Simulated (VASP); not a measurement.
# Si in VASP: further runs, part 2 of 2

VASP 6.6.1. Earlier steps stand in the parts before.

### Step 4. Single point, r2SCAN (in-plane strain -0.02, then relaxed in part)

Input file POSCAR:

```
Si
1.0
    2.6676318983      2.6676318983      0.0000000000
   -2.6676318983      2.6676318983      0.0000000000
    0.0000000000      2.6676318983      2.7618606574
Si
2
Direct
    0.2500000000      0.7500000000      0.5000000000
    0.0000000000      0.0000000000      0.0000000000
```

Input file INCAR.step1:

```
SYSTEM = Si
ALGO = Normal
EDIFF = 1E-4
ENCUT = 520
GGA = PE
ISMEAR = 0
LASPH = .TRUE.
LCHARG = .FALSE.
LREAL = .FALSE.
LWAVE = .TRUE.
NBANDS = 11
NELM = 80
PREC = Accurate
SIGMA = 0.01
```

Input file INCAR.step2:

```
SYSTEM = Si
ALGO = Normal
EDIFF = 1E-6
ENCUT = 520
ISIF = 2
ISMEAR = 0
ISTART = 1
LASPH = .TRUE.
LCHARG = .FALSE.
LMIXTAU = .TRUE.
LREAL = .FALSE.
LWAVE = .FALSE.
METAGGA = R2SCAN
NBANDS = 11
NELM = 80
PREC = Accurate
SIGMA = 0.01
```

Input file KPOINTS:

```
k-points
0
G
  8 8 8
  0 0 0
```

Potentials or basis: VASP PAW PBE potentials, release 64 (Si).

Run with:

```bash
$ cat potpaw_PBE.64/Si/POTCAR > POTCAR
$ cp INCAR.step1 INCAR
$ mpirun -np 1 vasp_std > vasp.out
$ cp INCAR.step2 INCAR
$ mpirun -np 1 vasp_std > vasp.out
```

OUTCAR:

```text
SYSTEM = Si
   EDIFF = 1E-6
   ENCUT = 520
   ISIF = 2
   ISMEAR = 0
   ISTART = 1
   LASPH = .TRUE.
   LREAL = .FALSE.
   METAGGA = R2SCAN
   NELM = 80
   PREC = Accurate

 ion  position               nearest neighbor table
   1  0.250  0.750  0.500-   2 2.34   2 2.34   2 2.34   2 2.34
   2  0.000  0.000  0.000-   1 2.34   1 2.34   1 2.34   1 2.34

  LATTYP: Found a body centered tetragonal cell.
 ALAT       =     3.7726012100
 C/A-ratio  =     1.4641678267

  Lattice vectors:

 A1 = (   2.6676318983,   0.0000000000,  -2.7618606574)
 A2 = (  -2.6676318983,   0.0000000000,  -2.7618606574)
 A3 = (   0.0000000000,   2.6676318983,   2.7618606574)

Analysis of symmetry for initial positions (statically):
=====================================================================
 Subroutine PRICEL returns:
 Original cell was already a primitive cell.

 Routine SETGRP: Setting up the symmetry group for a
 body centered tetragonal supercell.

 Subroutine GETGRP returns: Found 16 space group operations
 (whereof  8 operations were pure point group operations)
 out of a pool of 16 trial point group operations.

The static configuration has the point symmetry D_2d.
 The point group associated with its full space group is D_4h.

Analysis of symmetry for dynamics (positions and initial velocities):
=====================================================================
 Subroutine PRICEL returns:
 Original cell was already a primitive cell.

 Routine SETGRP: Setting up the symmetry group for a
 body centered tetragonal supercell.

 Subroutine GETGRP returns: Found 16 space group operations
 (whereof  8 operations were pure point group operations)
 out of a pool of 16 trial point group operations.

The dynamic configuration has the point symmetry D_2d.
 The point group associated with its full space group is D_4h.

 Subroutine INISYM returns: Found 16 space group operations
 (whereof  8 operations are pure point group operations),
 and found     1 'primitive' translations

----------------------------------------------------------------------------------------

                                     Primitive cell

  volume of cell :      39.3082

  direct lattice vectors                    reciprocal lattice vectors
     2.667631898  2.667631898  0.000000000     0.187432157  0.187432157 -0.181037374
    -2.667631898  2.667631898  0.000000000    -0.187432157  0.187432157 -0.181037374
     0.000000000  2.667631898  2.761860657     0.000000000  0.000000000  0.362074747

  length of vectors
     3.772601210  3.772601210  3.839809141     0.320992457  0.320992457  0.362074747

  position of ions in fractional coordinates (direct lattice)
     0.250000000  0.750000000  0.500000000
     0.000000000  0.000000000  0.000000000

  ion indices of the primitive-cell ions
   primitive index   ion index
                 1           1
                 2           2

----------------------------------------------------------------------------------------

 KPOINTS: k-points

Automatic generation of k-mesh.
 Grid dimensions read from file:
 generate k-points for:    8    8    8

 Generating k-lattice:
[... 23 lines left out ...]
  0.500000  0.000000  0.000000      4.000000
  0.125000  0.125000  0.000000      8.000000
[... 16 lines left out ...]
  0.250000  0.000000  0.125000      4.000000
  0.375000  0.000000  0.125000      8.000000
 [... further k-points ...]
   k-points           NKPTS =     59   k-points in BZ     NKDIM =     59   number of bands    NBANDS=     11
   number of dos      NEDOS =    301   number of ions     NIONS =      2
   total plane-waves  NPLWV =  23520
   dimension x,y,z NGX =    28 NGY =   28 NGZ =   30
   dimension x,y,z NGXF=    56 NGYF=   56 NGZF=   60
   ions per type =               2
   NGX,Y,Z   is equivalent  to a cutoff of  12.34, 12.34, 12.99 a.u.
   NGXF,Y,Z  is equivalent  to a cutoff of  24.68, 24.68, 25.98 a.u.
 SYSTEM =  Si
   PREC   = accura    normal or accurate (medium, high low for compatibility)
   ISTART =      1    job   : 0-new  1-cont  2-samecut
   ICHARG =      0    charge: 1-file 2-atom 10-const
   ISPIN  =      1    spin polarized calculation?
   LNONCOLLINEAR =      F non collinear calculations
   LSORBIT =      F    spin-orbit coupling
   LASPH  =      T    aspherical Exc in radial PAW
   ENCUT  =  520.0 eV  38.22 Ry    6.18 a.u.   7.01  7.01  7.14*2*pi/ulx,y,z
   NELM   =     80;   NELMIN=  2; NELMDL=  0     # of ELM steps
   EDIFF  = 0.1E-05   stopping-criterion for ELM
   LREAL  =      F    real-space projection
   EDIFFG = 0.1E-04   stopping-criterion for IOM
   NSW    =      0    number of steps for IOM
   IBRION =     -1    ionic relax: 0-MD 1-quasi-New 2-CG
   NFREE  =      0    steps in history (QN), initial steepest desc. (CG)
   ISIF   =      2    stress and relaxation
   ISYM   =      2    0-nonsym 1-usesym 2-fastsym
   POTIM  = 0.5000    time-step for ionic-motion
   TEBEG  =    0.0;   TEEND  =   0.0 temperature during run
   PSTRESS=    0.0 pullay stress
   NELECT =       8.0000    total number of electrons
   NUPDOWN=      -1.0000    fix difference up-down
   EMIN   =  10.00;   EMAX   =-10.00  energy-range for DOS
   EFERMI =   0.00;   METHOD = LEGACY
   ISMEAR =     0;   SIGMA  =   0.01  broadening in eV -4-tet -1-fermi 0-gaus
   EFERMI_NEDOS =   21; number of points for ismear=-14 and -15
   IALGO  =     38    algorithm
   IMIX   =      4    mixing-type and parameters
     AMIX     =   0.40;   BMIX     =  1.00
     AMIX_MAG =   1.60;   BMIX_MAG =  1.00
  volume/ion in A,a.u.               =      19.65       132.63
  Fermi-wavevector in a.u.,A,eV,Ry     =   0.962965  1.819739 12.616693  0.927301
  Thomas-Fermi vector in A             =   2.092469
   LORBIT       =      0    0 simple, 1 ext, 2 COOP (PROOUT), +10 PAW based schemes
   METAGGA = R2SCAN    functional components
   LHFCALC =     F    Hartree Fock is set to
   AEXX    =    0.0000 exact exchange contribution
   IVDW    =     0    specifies the selected vdW correction
   LEPSILON=     F    determine dielectric tensor
   LRPA    =     F    only Hartree local field effects (RPA)
 non-spin polarized calculation
 Gauss-broadening in eV      SIGMA  =   0.01
  energy-cutoff  :      520.00
  volume of cell :       39.31
 maximum number of plane-waves:      1074
   NGX = 13   NGY = 13   NGZ = 15

 number of electron       8.0000001 magnetization

 Free energy of the ion-electron system (eV)
  ---------------------------------------------------
  ext. energy  EPLUGINS =         0.00000000
  ---------------------------------------------------
  free energy    TOTEN  =       -17.52930984 eV

  energy without entropy =      -17.52930984  energy(sigma->0) =      -17.52930984

 E-fermi :   6.0664     XC(G=0):  -9.9293

 val. band max:        6.0235810466   @ k =   0.0000   0.0000   0.0000
 cond. band min:       6.6074951777   @ k =  -0.3750   0.3750   0.0000
 fundamental gap:      0.5839141311
 Fermi energy:         6.0663568840

 k-point     1 :       0.0000    0.0000    0.0000
  band No.  band energies     occupation
      1      -6.7281      2.00000
      2       5.7484      2.00000
      3       6.0236      2.00000
      4       6.0236      2.00000
      5       8.6574      0.00000
      6       8.6574      0.00000
      7       8.7946      0.00000
      8      10.1298      0.00000
      9      13.7224      0.00000
     10      14.4044      0.00000
     11      14.7233      0.00000
[... 309 lines left out ...]
 k-point    24 :       0.3750    0.0000    0.1250
  band No.  band energies     occupation
      1      -5.3699      2.00000
      2       1.0471      2.00000
      3       3.3496      2.00000
      4       5.2763      2.00000
      5       9.1729      0.00000
      6       9.9198      0.00000
      7       9.9742      0.00000
      8      12.7176      0.00000
      9      12.8667      0.00000
     10      16.3381      0.00000
     11      17.1521      0.00000

 [... further k-points ...]

------------------------ aborting loop because EDIFF is reached ----------------------------------------

  FORCE on cell =-STRESS in cart. coord.  units (eV):
  Direction    XX          YY          ZZ          XY          YZ          ZX
  --------------------------------------------------------------------------------------
  -------------------------------------------------------------------------------------
  Total        0.9055177      0.9055177     -0.0618838      0.0000000      0.0000000     -0.0000000
  in kB       36.9082936     36.9082936     -2.5223417      0.0000000      0.0000000     -0.0000000
  external PRESSURE =      23.7647485 kB  Pullay stress =       0.0000000 kB

 VOLUME and BASIS-vectors are now :
 -----------------------------------------------------------------------------
  energy-cutoff  :      520.00
  volume of cell :       39.31
      direct lattice vectors                 reciprocal lattice vectors
     2.667631898  2.667631898  0.000000000     0.187432157  0.187432157 -0.181037374
    -2.667631898  2.667631898  0.000000000    -0.187432157  0.187432157 -0.181037374
     0.000000000  2.667631898  2.761860657     0.000000000  0.000000000  0.362074747

 POSITION                                       TOTAL-FORCE (eV/Angst)
 -----------------------------------------------------------------------------------
     -1.33382      4.00145      1.38093         0.000000     -0.000000      0.000000
      0.00000      0.00000      0.00000        -0.000000      0.000000      0.000000
 -----------------------------------------------------------------------------------
    total drift:                                0.000000     -0.000000     -0.000000

  FREE ENERGIE OF THE ION-ELECTRON SYSTEM (eV)
  ---------------------------------------------------
  free  energy   TOTEN  =       -17.5293098427 eV

  energy  without entropy=      -17.5293098427  energy(sigma->0) =      -17.52930984
```

OUTCAR.step1:

```text
SYSTEM = Si
   EDIFF = 1E-4
   ENCUT = 520
   GGA = PE
   ISMEAR = 0
   LASPH = .TRUE.
   LREAL = .FALSE.
[... 559 lines left out ...]
     -1.33382      4.00145      1.38093        -0.000000      0.000000      0.000000
      0.00000      0.00000      0.00000         0.000000     -0.000000      0.000000
 -----------------------------------------------------------------------------------
    total drift:                                0.000000     -0.000000     -0.000000

  FREE ENERGIE OF THE ION-ELECTRON SYSTEM (eV)
  ---------------------------------------------------
  free  energy   TOTEN  =       -10.8179212629 eV

  energy  without entropy=      -10.8179212629  energy(sigma->0) =      -10.81792126
```

Run time: 81 s. Hardware: 1 thread of Intel Xeon 6975P-C, shared host; peak memory 0.16 GiB.

Results:

```
Free energy            : -17.5293 eV
Pressure               : 2.4 GPa
Band gap on the k mesh : 0.58 eV, indirect (least direct gap 2.63 eV)
```

Levels at points of the mesh, in eV from the valence-band top:
| k point | band 1 | band 2 | band 3 | band 4 | band 5 | band 6 | band 7 | band 8 |
| --- | --- | --- | --- | --- | --- | --- | --- | --- |
| (0.00, 0.00, 0.00) | -12.75 | -0.28 | 0.00 | 0.00 | 2.63 | 2.63 | 2.77 | 4.11 |
| (0.50, 0.00, 0.00) | -10.25 | -7.45 | -1.56 | -1.20 | 1.80 | 3.41 | 3.63 | 8.29 |
| (0.50, 0.50, 0.00) | -8.24 | -8.24 | -3.25 | -3.25 | 0.70 | 0.70 | 10.69 | 10.69 |
| (0.00, 0.00, 0.50) | -8.46 | -8.46 | -2.96 | -2.96 | 0.99 | 0.99 | 11.00 | 11.00 |

Caveat: the cell differs from its parent crystal (in-plane strain -0.02, then relaxed in part); the PAW data sets were made with another functional, which shifts forces and pressure a little. A k mesh can miss the band edges.

### Step 5. The runs side by side

```tsv
cell	gap on the mesh (eV)	pressure (GPa)
a = 3.850 Å, angles 60.0, 60.0, 90.0°, 2 atoms	0.83	-0.2
a = 3.773, b = 3.773, c = 3.835 Å, angles 60.5, 60.5, 90.0°, 2 atoms	0.59	2.7
a = 3.773, b = 3.773, c = 3.840 Å, angles 60.6, 60.6, 90.0°, 2 atoms	0.58	2.4
```

Alike in all rows: task single point; level r2SCAN; potentials or basis VASP PAW PBE potentials, release 64 (Si); no spin polarisation; k mesh 8 × 8 × 8; cutoff (eV) 520; smearing gaussian 0.01 eV.

Caveats: the PAW data sets were made with another functional, which shifts forces and pressure a little.

Total energies depend on the potentials used, so only differences within one code and one set of settings carry meaning.
